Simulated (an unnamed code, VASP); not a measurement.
## KCrO2: VASP beside the unnamed code

One calculation is typed for both programs; each brings its own data sets. How far apart do they land? The cell is taken from a series of runs on this material, whose earlier steps may have relaxed, scaled, displaced or heated it; both programs get it as it stands.

Calculated with the unnamed code; plane waves, with VASP 6.6.1 beside it; HSE06.

In doubt: where a d or f shell is part filled, a hybrid can land on a higher state, so the values of those runs are not to be relied on.

## Step 1: The structure

Symmetry: R-3m, No. 166, trigonal system. The conventional cell has a = 3.044 Å, b = 3.044 Å, c = 17.892 Å, α = 90.00°, β = 90.00°, γ = 120.00°. Cr has 6 O at 2.04 Å nearest. Nearest to K lie 6 O at 2.63 Å. Nearest to O lie 3 Cr at 2.04 Å and 3 K at 2.63 Å. Farther neighbours and most contacts between anions are not listed.

Structure file:

```cif
data_structure
_symmetry_space_group_name_H-M 'P 1'
_symmetry_Int_Tables_number 1
_cell_length_a 6.2177
_cell_length_b 6.2177
_cell_length_c 6.2177
_cell_angle_alpha 28.341
_cell_angle_beta 28.341
_cell_angle_gamma 28.341
_cell_volume 47.87
loop_
_atom_site_label
_atom_site_type_symbol
_atom_site_fract_x
_atom_site_fract_y
_atom_site_fract_z
_atom_site_occupancy
Cr1 Cr 0.50000 0.50000 0.50000 1
K2 K 0.00000 0.00000 0.00000 1
O3 O 0.77590 0.77590 0.77590 1
O4 O 0.22410 0.22410 0.22410 1
```

## Step 2: unnamed code: single point, HSE06

The unnamed code runs on its default PAW (the set named soft_2) files.

A single point takes one fixed geometry, so differences don't come from the geometry; what else differs is listed under the comparison.

File input.yaml:

```yaml
crystal:
  lattice:
    - [1.5221223436, 0.8787977448, 5.96407]
    - [-1.5221223436, 0.8787977448, 5.96407]
    - [0.0, -1.7575954896, 5.96407]
  atoms:
    - { symbol: Cr, position: [0.5, 0.5, 0.5], spin: 3.0 }
    - { symbol: K, position: [0.0, 0.0, 0.0] }
    - { symbol: O, position: [0.7759, 0.7759, 0.7759] }
    - { symbol: O, position: [0.2241, 0.2241, 0.2241] }
magnetization:
  spin_polarized: true
kpoints:
  mp_grid: { grid: [4, 4, 4] }
scf:
  lower_state_search: "off"
  occupations: { method: fermi_dirac, width: 0.01 }
hamiltonian:
  xc: hse06
output:
  efg:
    contact_densities: true
    quadrupole_moments_barn: { Cr: -0.15, K: 0.0603, O: -0.02558 }
  forces: true
```

Command:

```sh
$ dft run input.yaml --threads 4 --pin off --max-ram 8192MiB --backend cpu --events-out ev --progress --plain --runs-dir out
```

Numbers of over 12 decimals in the logs are rounded to 6 here.

What it wrote:

```text
basis.fft_grid_basis auto: the FFT boxes are laid along the combinations [[1, 0, -1], [0, 1, -1], [0, 0, 1]] of the cell's own vectors, 3.044, 3.044 and 6.218 Å long. The dense box has 24×24×45 points. Along the cell's own vectors, as sized, it would have 45×45×45, 3.52 times as many. Of the 12 symmetry operations that the crystal satisfies within crystal.symmetry.tolerance (time reversal apart; of a slab, those that [...]
Engine: dft, aarch64-unknown-linux-gnu
Pseudopotentials: kind: paw
Pseudopotential: Cr, paw, valence charge 14, recommended cutoff 420 eV (normal), Cr.paw
Pseudopotential: K, paw, valence charge 9, recommended cutoff 420 eV (normal), K.paw
Pseudopotential: O, paw, valence charge 6, recommended cutoff 420 eV (normal), O.paw
Functional definition: HSE06
  parameter a = 0.25
  parameter omega = 0.11/bohr
  exchange = pbe_x - a*pbe_x_sr(omega) + a*exact_x_sr(omega)
  correlation = pbe_c
Crystal: 4 atoms, lattice volume = 47.867 Å³
Basis set: ecut = 420 eV, 949 PW (Γ), FFT grids on a1−a3, a2−a3, a3, exchange–correlation on 48×48×90 points (8 copies of the dense FFT grid, shifted against one another)
Bands: 23, of which v1, the nominal top of the filled ones, is band 18 counted from 1 (17 counted from 0)
Symmetry: 12 space group operations
Space group: R-3m (ITA 166), of the structure as read, at distance tolerance 3.6e-5 Å
Magnetic group: BNS 166.97 (UNI 1327), of the structure as read, at distance tolerance 3.6e-5 Å
k-points: 13 of 64
Non-local potential: Cr, projectors of the file, l = 0: 3, l = 1: 2, l = 2: 3, l = 3: 1
Non-local potential: K, projectors of the file, l = 0: 3, l = 1: 2, l = 2: 2
Non-local potential: O, projectors of the file, l = 0: 2, l = 1: 2, l = 2: 1
PAW form: soft (Blöchl's): semilocal exchange-correlation on the pseudo side does not see the compensation charge
PAW frozen core: Cr, regenerated for the run's functional, and the local potential with it (the file was generated under x = pbe(κ = 0.804, μ = 0.219515), c = pbe(β = 0.066725))
PAW frozen core: K, regenerated for the run's functional, and the local potential with it (the file was generated under x = pbe(κ = 0.804, μ = 0.219515), c = pbe(β = 0.066725))
PAW frozen core: O, regenerated for the run's functional, and the local potential with it (the file was generated under x = pbe(κ = 0.804, μ = 0.219515), c = pbe(β = 0.066725))
PAW one-centre angular grid: Cr, 590 points (default); XC on 64 Gauss nodes
PAW one-centre angular grid: K, 110 points (default); XC on 64 Gauss nodes
PAW one-centre angular grid: O, 110 points (default); XC on 96 Gauss nodes
Initial density: superposition of atomic densities (chi_scale 0.1, normalization cell, long waves kept (reshape's long-wave potential 0.20 eV rms))
Starting moments: Σ|m| = 3 μB on 1 of 4 sites
Initial wavefunctions: pseudopotential atomic-orbital guess
Functional: x = pbe(κ = 0.804, μ = 0.219515), c = pbe(β = 0.066725), warm-up for x = pbe(κ = 0.804, μ = 0.219515) + 0.25 (exact − pbe) at short range (hse, ω = 0.207870 Å⁻¹), c = pbe(β = 0.066725); HSE06 as pw.x's `hse` composes it (authors' and Libxc's form: `xc: wpbeh`)
SCF iter   1: F=—  HF=-6054.511014 eV  |F-HF|=—  |Δ(HF+E_count)|=         —  Δρ=1.24e-1 (↑1.24e-1 ↓5.44e-2)  dr2=3.99e1  dr2_m=7.80e-1  M=1.745 μB ∫|m|=1.949 μB  β_m=0.30  ethr=1.00e-1  ⟨swp⟩=6.0  Hψ=1819  notcnv=0
preconditioner: auto → Kerker (q_TF=auto, 2.590 Å⁻¹)  [metal: Δε(μ)=0.021 eV  Ē_g=12.501 eV  σ=0.010 eV  W_gap=0.41  n_scr=16 (ndim 8)  ℏωp=26.8 eV  f_vac=0.000  D(μ)=7.01/eV (n_scr^D=110)]
spin=Collinear: Kerker preconditioning applied to the charge; magnetization (m = ρ↑ − ρ↓) channel mixes plain (no charge-response kernel on spin).
iter 2 solved again at ethr=6.75e-3 eV; its pass at ethr=1.00e-1 eV (dr2=2.36e0 eV) is discarded
SCF iter   2: F=—  HF=-6052.896887 eV  |F-HF|=—  |Δ(HF+E_count)|=    1.61e0  Δρ=6.24e-2 (↑6.24e-2 ↓2.66e-2)  dr2=2.50e0  dr2_m=4.25e-1  M=3.000 μB ∫|m|=3.134 μB  β_m=0.30  ethr=6.75e-3  ⟨swp⟩=4.4  Hψ=2631  notcnv=0
Mixer restart at iter 2: flushing history
preconditioner: auto → none  [insulator: Δε(μ)=0.182 eV  Ē_g=11.644 eV  σ=0.010 eV  W_gap=1.00  n_scr=16 (ndim 8)  ℏωp=26.8 eV  f_vac=0.000  D(μ)=0.00/eV (n_scr^D=0)]
spin-set hold released at iteration 2 (the charge has settled, or the pull on large starting moments outlasts its swing): the magnetisation degrees of freedom join the quasi-Newton model from the next iteration; the mixer history was flushed
[...]
SCF iter   6: F=—  HF=-6052.744924 eV  |F-HF|=—  |Δ(HF+E_count)|=   2.30e-3  Δρ=4.73e-4 (↑4.73e-4 ↓3.98e-4)  dr2=3.39e-4  dr2_m=1.58e-6  M=3.000 μB ∫|m|=3.106 μB  β_m=0.60  ethr=3.75e-6  ⟨swp⟩=4.0  Hψ=1779  notcnv=0
SCF iter   7: F=-6052.744826 eV  HF=-6052.744833 eV  |F-HF|=7.04e-6  |Δ(HF+E_count)|=   9.06e-5  Δρ=7.03e-5 (↑6.05e-5 ↓7.03e-5)  dr2=6.83e-6  dr2_m=4.94e-8  M=3.000 μB ∫|m|=3.106 μB  ethr=9.52e-7  ⟨swp⟩=3.0  Hψ=1297  notcnv=0
SCF 2 stopped early in 7 iterations: F = -6052.744826 eV  dr2 = 6.83e-6
  Residual-converged pass: ⟨swp⟩=4.0  Hψ=1692  notcnv=0  max |occ|·‖R‖ = 6.5e-6 eV (tolerance 6.7e-6 eV)  dr2=5.55e-6  dr2_m=5.43e-8  dr2_onsite=1.35e-6  max |Δocc| = 0.0e0
hybrid outer 1: dexx = +5.546e-2 eV, tail = 1.76e-4 eV
[...]
SCF 3 converged in 7 iterations: F = -6052.744022 eV  dr2 = 6.68e-11
  Residual-converged pass: ⟨swp⟩=3.0  Hψ=1135  notcnv=0  max |occ|·‖R‖ = 2.6e-7 eV (tolerance 2.7e-7 eV)  dr2=6.75e-11  dr2_m=1.79e-11  dr2_onsite=2.28e-11  max |Δocc| = 0.0e0
hybrid outer 2: dexx = +3.843e-6 eV, tail = 1.07e-7 eV, Δε = 6.39e-3 eV (about 1.68e-4 eV left of the loop's levels), ΔF = 1.21e-2 eV/Å (tail 1.49e-3)
Exchange kernel: α = 0.2500, screened, ω = 0.2079 Å⁻¹, Wigner–Seitz truncation, v(0) = 992.2868 eV·Å³, q-mesh 4×4×4, nearest image of the exchange supercell L = 12.18 Å, pair-density grid 18×18×40, without the augmentation charges, whose exchange is taken in its separable form by FFT convolution over the k-point mesh (the finest that the files' search goes to), smooth part of the exact exchange by density-matrix convolution
Frozen-core exchange: fock
SCF iter   1: F=—  HF=-6052.744022 eV  |F-HF|=—  |Δ(HF+E_count)|=         —  Δρ=3.32e-6 (↑3.32e-6 ↓1.40e-6)  dr2=4.40e-9  dr2_m=9.36e-10  M=3.000 μB ∫|m|=3.106 μB  β_m=0.30  ethr=1.52e-9  ⟨swp⟩=4.5  Hψ=1365  notcnv=0
preconditioner: auto → none  [insulator: Δε(μ)=4.237 eV  Ē_g=14.846 eV  σ=0.010 eV  W_gap=1.00  n_scr=16 (ndim 8)  ℏωp=26.8 eV  f_vac=0.017  D(μ)=0.00/eV (n_scr^D=0)]
SCF iter   2: F=—  HF=-6052.744022 eV  |F-HF|=—  |Δ(HF+E_count)|=   5.70e-9  Δρ=2.77e-6 (↑2.77e-6 ↓1.00e-6)  dr2=2.07e-9  dr2_m=6.69e-10  M=3.000 μB ∫|m|=3.106 μB  β_m=0.53  ethr=1.00e-11  ⟨swp⟩=3.7  Hψ=1438  notcnv=0  defer=1
SCF iter   3: F=—  HF=-6052.744022 eV  |F-HF|=—  |Δ(HF+E_count)|=  9.73e-11  Δρ=1.01e-6 (↑7.58e-7 ↓1.01e-6)  dr2=1.11e-9  dr2_m=5.89e-11  M=3.000 μB ∫|m|=3.106 μB  β_m=0.58  ethr=5.77e-12  ⟨swp⟩=3.8  Hψ=1445  notcnv=0
SCF iter   4: F=—  HF=-6052.744022 eV  |F-HF|=—  |Δ(HF+E_count)|=  3.09e-11  Δρ=8.12e-7 (↑8.12e-7 ↓3.41e-7)  dr2=6.04e-10  dr2_m=3.27e-11  M=3.000 μB ∫|m|=3.106 μB  β_m=0.47  ethr=2.89e-12  ⟨swp⟩=3.6  Hψ=1338  notcnv=0  defer=1
SCF iter   5: F=-6052.744022 eV  HF=-6052.744022 eV  |F-HF|=1.73e-10  |Δ(HF+E_count)|=  1.22e-10  Δρ=4.84e-7 (↑4.84e-7 ↓1.88e-7)  dr2=1.96e-10  dr2_m=1.27e-11  M=3.000 μB ∫|m|=3.106 μB  ethr=1.67e-12  ⟨swp⟩=2.0  Hψ=1056  notcnv=0  defer=1
SCF 4 converged in 5 iterations: F = -6052.744022 eV  dr2 = 1.96e-10
  Residual-converged pass: ⟨swp⟩=2.2  Hψ=1044  notcnv=0  max |occ|·‖R‖ = 2.6e-7 eV (tolerance 2.7e-7 eV)  dr2=1.92e-10  dr2_m=1.29e-11  dr2_onsite=2.33e-11  max |Δocc| = 0.0e0
hybrid outer 3: dexx = +8.289e-9 eV, tail = 5.25e-10 eV, Δε = 3.20e-4 eV (about 2.69e-5 eV left of the loop's levels), ΔF = 1.33e-4 eV/Å (tail 7.62e-5)
this state was not tested for a lower state beside it, because the functional holds exact exchange (a hybrid, or Hartree-Fock), whose exchange loop this test does not read (fock_operator); the stability check (scf.self_checks: high) cannot read this state: a pseudopotential is PAW: the check reads norm-conserving sets alone
hybrid SCF converged: 3 outer / 19 inner (+8 warm-up), last move |dexx| = 8.29e-9 eV, tail = 5.25e-10 eV
Magnetization: 3.0000 μB (19.0000 up, 16.0000 down)
Absolute magnetization: 3.1074 μB (∫|ρ↑−ρ↓|, with the PAW one-centre terms)
Spin contamination: 0.0209 ħ² per cell (⟨S²⟩ above its minimum at these occupations)
Per-site moments (μB) at R_I (Å): [(2.525456, 0.839832), (-0.000352565, 1.084249), (0.000743708, 0.839832), (0.000743708, 0.839832)]
Free energy (F): -6052.744022 eV
Frozen-core exchange: fock
Harris-Foulkes:  -6052.744022 eV  (|F-HF|=1.73e-10)
Internal energy: -6052.744022 eV  (E = F + TS)
E sigma→0 (E₀):  -6052.744022 eV
Fermi energy:    11.263725 eV
--- Per-component energies (eV) ---
  E_band       = -362.311609
  E_kinetic    = 949.484010
  E_local      = -3020.468535  (includes V_loc(G=0)·N_el)
  E_nonlocal   = 186.139284
  E_hartree    = 1236.911523
  E_xc         = -338.528578
  E_vxc        = -422.473593  (∫ρ·V_xc dr)
  E_exx        = -119.797873  (= α·E_x^exact, valence–valence)
  E_paw        = -2259.271501  (= ΣΔE_a)
  E_vpaw       = -289.225279  (= ΣTr[D̂ρ^β])
  E_aug_tail   = 0.004980  (compensation charges beyond the density's cutoff)
  E_ewald      = -2686.831658
  E_core_change = -0.385675  (= ΣΔE_core)
  E_smearing   = -0.000000  (= −TS)
  E_closure    = 0.000000  (closes the sum)
  Σ components = -6052.744022   (vs F -6052.744022, Δ=9.09e-13)
--- Forces (eV/Å), atoms counted from 1 ---
  atom   1  Cr    -0.00000000     0.00000000     0.00000000
  atom   2  K      0.00000000     0.00000000    -0.00000000
  atom   3  O     -0.00000000    -0.00000000     0.35134251
  atom   4  O      0.00000000     0.00000000    -0.35134251
  max |Σ_I F_I| component: 1.67e-16 eV/Å
--- PAW observables at the nuclei: V_zz in 10²¹ V/m², potentials from the cell's mean, atoms counted from 1 ---
  atom   1  Cr V_zz =    +1.442708   η = 0.0000   by run symmetry: allowed   C_q = -5.2327 MHz
            electrostatic potential = -2858.378082 V   contact ρ = 76242.409866 e/Å³   contact ρ_s (e/Å³): all electrons -2.269524, valence +3.663895
  atom   2  K  V_zz =    -7.413319   η = 0.0000   by run symmetry: allowed   C_q = -10.8090 MHz
            electrostatic potential = -2069.277358 V   contact ρ = 34731.805393 e/Å³   contact ρ_s (e/Å³): all electrons +0.021777, valence +0.020335
  atom   3  O  V_zz =    -2.076573   η = 0.0000   by run symmetry: allowed   C_q = +1.2844 MHz
            electrostatic potential = -625.483038 V   contact ρ = 2152.328374 e/Å³   contact ρ_s (e/Å³): all electrons -0.110612, valence -0.109331
  atom   4  O  V_zz =    -2.076573   η = 0.0000   by run symmetry: allowed   C_q = +1.2844 MHz
            electrostatic potential = -625.483038 V   contact ρ = 2152.328374 e/Å³   contact ρ_s (e/Å³): all electrons -0.110612, valence -0.109331
--- Band table (eV; the first three rows and the last of 26) ---
  k-point 0 ↑: bands = [... 14 lower, 7.7431, 7.7695, 7.9923, 7.9923, 8.9662, 14.6125]
  k-point 1 ↑: bands = [... 14 lower, 6.5189, 7.5735, 8.3033, 8.6533, 9.0943, 13.8983]
  k-point 2 ↑: bands = [... 14 lower, 6.6310, 6.6531, 8.1344, 8.2600, 8.6636, 14.4387]
  k-point 12 ↓: bands = [... 14 lower, 7.8847, 7.8847, 14.5717, 14.5717, 15.1616, 15.2303]
  guard bands above this table: 3 of the run's 23 bands. The solve was not asked for them (output.publish_guard_bands: true or output.eigenvalues: true publishes all)
```

Elapsed: 12 s, on 4 threads of Arm Neoverse V2, shared host; peak memory 0.93 GiB.

(Continued in part 2 of 2.)

[Lines on the potential files, build, host, timing and source positions are cut from VASP's logs without a mark.]

[Logs are printed without paths, hosts, clocks, repeated set-up lines and the standing remarks that a program may print on its own settings, such as how far it seeks lower states.]

[Hosts, paths, dates, database ids (printed as entryN), source tags and the programs' standing remarks are cut or masked in the printed files.]

[VASP runs that did not converge can be left out without a line of their own.]
